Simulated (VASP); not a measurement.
# MgCu2 (Fd-3m) in VASP: further runs, part 2 of 2

VASP 6.6.1. Earlier steps stand in the parts before.

## 3. Relaxation of cell and atoms, PBE

This run uses another cell than the first one, of 14.06 Å³/atom, 0.958 times its volume.

File INCAR:

```
PREC     = Accurate       # precision mode
ENCUT    = 600            # plane-wave cutoff, eV
EDIFF    = 1E-6           # SCF threshold, eV
ISMEAR   = 0              # smearing method
SIGMA    = 0.1            # smearing width, eV
LREAL    = False          # projectors in reciprocal space
LASPH    = True           # aspherical terms in the spheres
NELM     = 100            # most SCF steps
ALGO     = Fast           # electronic algorithm
ISIF     = 3              # what is computed and relaxed
LWAVE    = False          # write WAVECAR
LCHARG   = False          # write CHGCAR
GGA      = PE             # functional
IBRION   = 2              # ionic algorithm
NSW      = 60             # ionic steps
EDIFFG   = -0.04          # ionic threshold
```

File KPOINTS:

```
regular mesh
0
Gamma
  4 4 4
```

File POSCAR:

```
MgCu2
1.0
    0.0000000000      3.4811680000      3.4811680000
    3.4811680000      0.0000000000      3.4811680000
    3.4811680000      3.4811680000      0.0000000000
Mg Cu
2 4
Direct
    0.0000000000      0.0000000000      0.0000000000
    0.2500000000      0.2500000000      0.2500000000
    0.6250000000      0.1250000000      0.6250000000
    0.6250000000      0.6250000000      0.1250000000
    0.1250000000      0.6250000000      0.6250000000
    0.6250000000      0.6250000000      0.6250000000
```

Potentials or basis: VASP PAW PBE potentials, release 64 (Mg, Cu).

The run is started by

```
$ cat potpaw_PBE.64/Mg/POTCAR potpaw_PBE.64/Cu/POTCAR > POTCAR
$ mpirun -np 1 vasp_std > vasp.out
```

OUTCAR:

```text
PREC = Accurate
   ENCUT = 600
   EDIFF = 1E-6
   ISMEAR = 0
   LREAL = False
   LASPH = True
   NELM = 100
   ISIF = 3
   GGA = PE
   IBRION = 2
   NSW = 60
   EDIFFG = -0.04

 ion  position               nearest neighbor table
   1  0.000  0.000  0.000-   3 2.89   4 2.89   6 2.89   4 2.89   5 2.89   6 2.89   3 2.89   5 2.89
                             6 2.89   3 2.89   4 2.89   5 2.89   2 3.01   2 3.01   2 3.01   2 3.01
   2  0.250  0.250  0.250-   3 2.89   4 2.89   5 2.89   3 2.89   5 2.89   6 2.89   4 2.89   5 2.89
                             6 2.89   3 2.89   4 2.89   6 2.89   1 3.01   1 3.01   1 3.01   1 3.01
   3  0.625  0.125  0.625-   6 2.46   4 2.46   4 2.46   5 2.46   6 2.46   5 2.46   2 2.89   1 2.89
                             2 2.89   2 2.89   1 2.89   1 2.89
   4  0.625  0.625  0.125-   6 2.46   3 2.46   5 2.46   6 2.46   3 2.46   5 2.46   1 2.89   2 2.89
                             1 2.89   2 2.89   1 2.89   2 2.89
   5  0.125  0.625  0.625-   6 2.46   4 2.46   3 2.46   3 2.46   4 2.46   6 2.46   2 2.89   1 2.89
                             1 2.89   2 2.89   2 2.89   1 2.89
   6  0.625  0.625  0.625-   3 2.46   4 2.46   5 2.46   4 2.46   3 2.46   5 2.46   1 2.89   2 2.89
                             1 2.89   2 2.89   1 2.89   2 2.89

  LATTYP: Found a face centered cubic cell.
 ALAT       =     6.9623360000

  Lattice vectors:

 A1 = (   0.0000000000,   3.4811680000,   3.4811680000)
 A2 = (   3.4811680000,   0.0000000000,   3.4811680000)
[... 164 lines left out ...]

 Free energy of the ion-electron system (eV)
  ---------------------------------------------------
  ext. energy  EPLUGINS =         0.00000000
  ---------------------------------------------------
  free energy    TOTEN  =       -18.51252097 eV

  energy without entropy =      -18.50221796  energy(sigma->0) =      -18.50736947

------------------------ aborting loop because EDIFF is reached ----------------------------------------

  FORCE on cell =-STRESS in cart. coord.  units (eV):
  Direction    XX          YY          ZZ          XY          YZ          ZX
  --------------------------------------------------------------------------------------
  -------------------------------------------------------------------------------------
  Total        2.7839818      2.7839818      2.7839818     -0.0000000      0.0000000      0.0000000
  in kB       52.8654618     52.8654618     52.8654618     -0.0000000      0.0000000      0.0000000
  external PRESSURE =      52.8654618 kB  Pullay stress =       0.0000000 kB
[... 67 lines left out ...]
--------------------------------------- Ionic step        3  -------------------------------------------

 number of electron      48.0000023 magnetization

 Free energy of the ion-electron system (eV)
  ---------------------------------------------------
  ext. energy  EPLUGINS =         0.00000000
  ---------------------------------------------------
  free energy    TOTEN  =       -18.56868886 eV

  energy without entropy =      -18.55905342  energy(sigma->0) =      -18.56387114

 E-fermi :   5.3707     XC(G=0): -10.9423

 val. band max:        5.1832642458   @ k =   0.5000   0.2500   0.0000
 cond. band min:       5.3848885113   @ k =   0.0000   0.0000   0.0000
 fundamental gap:      0.2016242654
 Fermi energy:         5.3706718723

 k-point     1 :       0.0000    0.0000    0.0000
  band No.  band energies     occupation
      1      -3.0068      2.00000
      2       0.6300      2.00000
      3       1.3321      2.00000
      4       1.3321      2.00000
      5       1.3321      2.00000
      6       1.6539      2.00000
[... 270 lines left out ...]
  FREE ENERGIE OF THE ION-ELECTRON SYSTEM (eV)
  ---------------------------------------------------
  free  energy   TOTEN  =       -18.5686888608 eV

  energy  without entropy=      -18.5590534224  energy(sigma->0) =      -18.56387114

 reached required accuracy - stopping structural energy minimisation
```

Run time: 1.7 min. Hardware: 1 thread of AMD EPYC 7R13 (Zen 3), shared host; peak memory 0.22 GiB.

What came out:

```
Free energy                            : -18.5687 eV
Relaxed volume                         : 14.70 Å³/atom
Relaxed cell                           : a = 4.997 Å, b = 4.997 Å, c = 4.997 Å, α = 60.00°, β = 60.00°, γ = 60.00°
Space group after relaxing (to 0.05 Å) : Fd-3m (No. 227)
Energy gained by relaxing              : 9.4 meV/atom
Ionic steps                            : 3
Pressure after relaxing                : 0.3 GPa
Band gap on the k mesh                 : none (metal or under the smearing width)
```

Step by step:
```
step  energy change (eV)  largest force (eV/Å)  pressure (GPa)  volume (Å³)
   1              0.0000                0.0000            5.29        84.37
   2             -0.0470                0.0000           -1.63        90.17
   3             -0.0562                0.0000            0.30        88.22
```

Final structure:
```
Mg Cu
1.0
     0.00000    3.53324    3.53324
     3.53324    0.00000    3.53324
     3.53324    3.53324    0.00000
Mg Cu
2 4
Direct
  0.00000 0.00000 0.00000
  0.25000 0.25000 0.25000
  0.62500 0.12500 0.62500
  0.62500 0.62500 0.12500
  0.12500 0.62500 0.62500
  0.62500 0.62500 0.62500
```

Levels at points of the mesh, in eV from the Fermi level:
```
           k point  band 19  band 20  band 21  band 22  band 23  band 24  band 25  band 26  band 27  band 28
(0.00, 0.00, 0.00)    -1.44    -1.44    -1.44     0.01     0.22     0.22     0.22     2.91     2.91     2.91
(0.50, 0.00, 0.00)    -2.17    -2.12    -2.12    -1.44     0.04     0.48     0.48     1.59     1.59     3.04
(0.50, 0.50, 0.00)    -2.16    -2.16    -2.14    -2.14    -0.60    -0.60    -0.39    -0.39     6.92     6.92
```

Caveat: the k mesh is coarse (spacing up to 0.39 Å⁻¹), so the values aren't converged.

## 4. Single point, PBE

This run uses another cell than the first one, of 14.06 Å³/atom, 0.958 times its volume.

File INCAR:

```
SYSTEM = MgCu2
  ALGO = Normal
  EDIFF = 1E-7
  ENCUT = 520
  GGA = PE
  ISIF = 2
  ISMEAR = 0
  LASPH = .True.
  LCHARG = .True.
  LELF = .True.
  LREAL = .False.
  LVHAR = .True.
  LWAVE = .False.
  NBANDS = 33
  NELM = 100
  PREC = Accurate
  SIGMA = 0.1
```

File KPOINTS:

```
k-points
0
Gamma
  4 4 4
  0 0 0
```

POSCAR is that of step 3.

Potentials or basis: VASP PAW PBE potentials, release 64 (Mg, Cu).

The run is started by

```
$ cat potpaw_PBE.64/Mg/POTCAR potpaw_PBE.64/Cu/POTCAR > POTCAR
$ mpirun -np 1 vasp_std > vasp.out
```

OUTCAR:

```text
SYSTEM = MgCu2
   EDIFF = 1E-7
   ENCUT = 520
   GGA = PE
   ISIF = 2
   ISMEAR = 0
   LASPH = .True.
   LREAL = .False.
   NELM = 100
   PREC = Accurate

 ion  position               nearest neighbor table
   1  0.000  0.000  0.000-   3 2.89   4 2.89   6 2.89   4 2.89   5 2.89   6 2.89   3 2.89   5 2.89
                             6 2.89   3 2.89   4 2.89   5 2.89   2 3.01   2 3.01   2 3.01   2 3.01
   2  0.250  0.250  0.250-   3 2.89   4 2.89   5 2.89   3 2.89   5 2.89   6 2.89   4 2.89   5 2.89
[... 488 lines left out ...]
  -------------------------------------------------------------------------------------
  Total        2.4310011      2.4310011      2.4310011     -0.0000000      0.0000000     -0.0000000
  in kB       46.1626558     46.1626558     46.1626558     -0.0000000      0.0000000     -0.0000000
  external PRESSURE =      46.1626558 kB  Pullay stress =       0.0000000 kB

 VOLUME and BASIS-vectors are now :
 -----------------------------------------------------------------------------
  energy-cutoff  :      520.00
  volume of cell :       84.37
      direct lattice vectors                 reciprocal lattice vectors
     0.000000000  3.481168000  3.481168000    -0.143629954  0.143629954  0.143629954
     3.481168000  0.000000000  3.481168000     0.143629954 -0.143629954  0.143629954
     3.481168000  3.481168000  0.000000000     0.143629954  0.143629954 -0.143629954

 POSITION                                       TOTAL-FORCE (eV/Angst)
 -----------------------------------------------------------------------------------
      0.00000      0.00000      0.00000         0.000000     -0.000000     -0.000000
      1.74058      1.74058      1.74058        -0.000000     -0.000000      0.000000
      2.61088      4.35146      2.61088         0.000000      0.000000      0.000000
      2.61088      2.61088      4.35146         0.000000      0.000000      0.000000
      4.35146      2.61088      2.61088         0.000000      0.000000      0.000000
      4.35146      4.35146      4.35146         0.000000      0.000000      0.000000
 -----------------------------------------------------------------------------------
    total drift:                                0.000000      0.000000      0.000000

  FREE ENERGIE OF THE ION-ELECTRON SYSTEM (eV)
  ---------------------------------------------------
  free  energy   TOTEN  =       -18.5121219769 eV

  energy  without entropy=      -18.5017844103  energy(sigma->0) =      -18.50695319
```

It took 40 s on 1 thread of AMD EPYC 7R13 (Zen 3), shared host; peak memory 0.2 GiB.

What came out:

```yaml
Free_energy: -18.5121 eV
Pressure: 4.6 GPa
Band_gap_on_the_k_mesh: none (metal or under the smearing width)
```

Caveat: the k mesh is coarse (spacing up to 0.39 Å⁻¹), so the values aren't converged.

## 5. Summary

```csv
task,cell,cutoff (eV),gap on the mesh (eV),pressure (GPa)
single point,"Fd-3m, 14.68 Å³/atom",520,none,0.3
relaxation of cell and atoms,relaxed,600,none,0.3
single point,"Fd-3m, 14.06 Å³/atom",520,none,4.6
```

Alike in all rows: level PBE; potentials or basis VASP PAW PBE potentials, release 64 (Mg, Cu); no spin polarisation; k mesh 4 × 4 × 4; smearing gaussian 0.1 eV; the mesh is coarse, so values aren't converged.

Caveats: all runs use coarse meshes.

Total energies depend on the potentials used, so only differences within one code and one set of settings carry meaning.
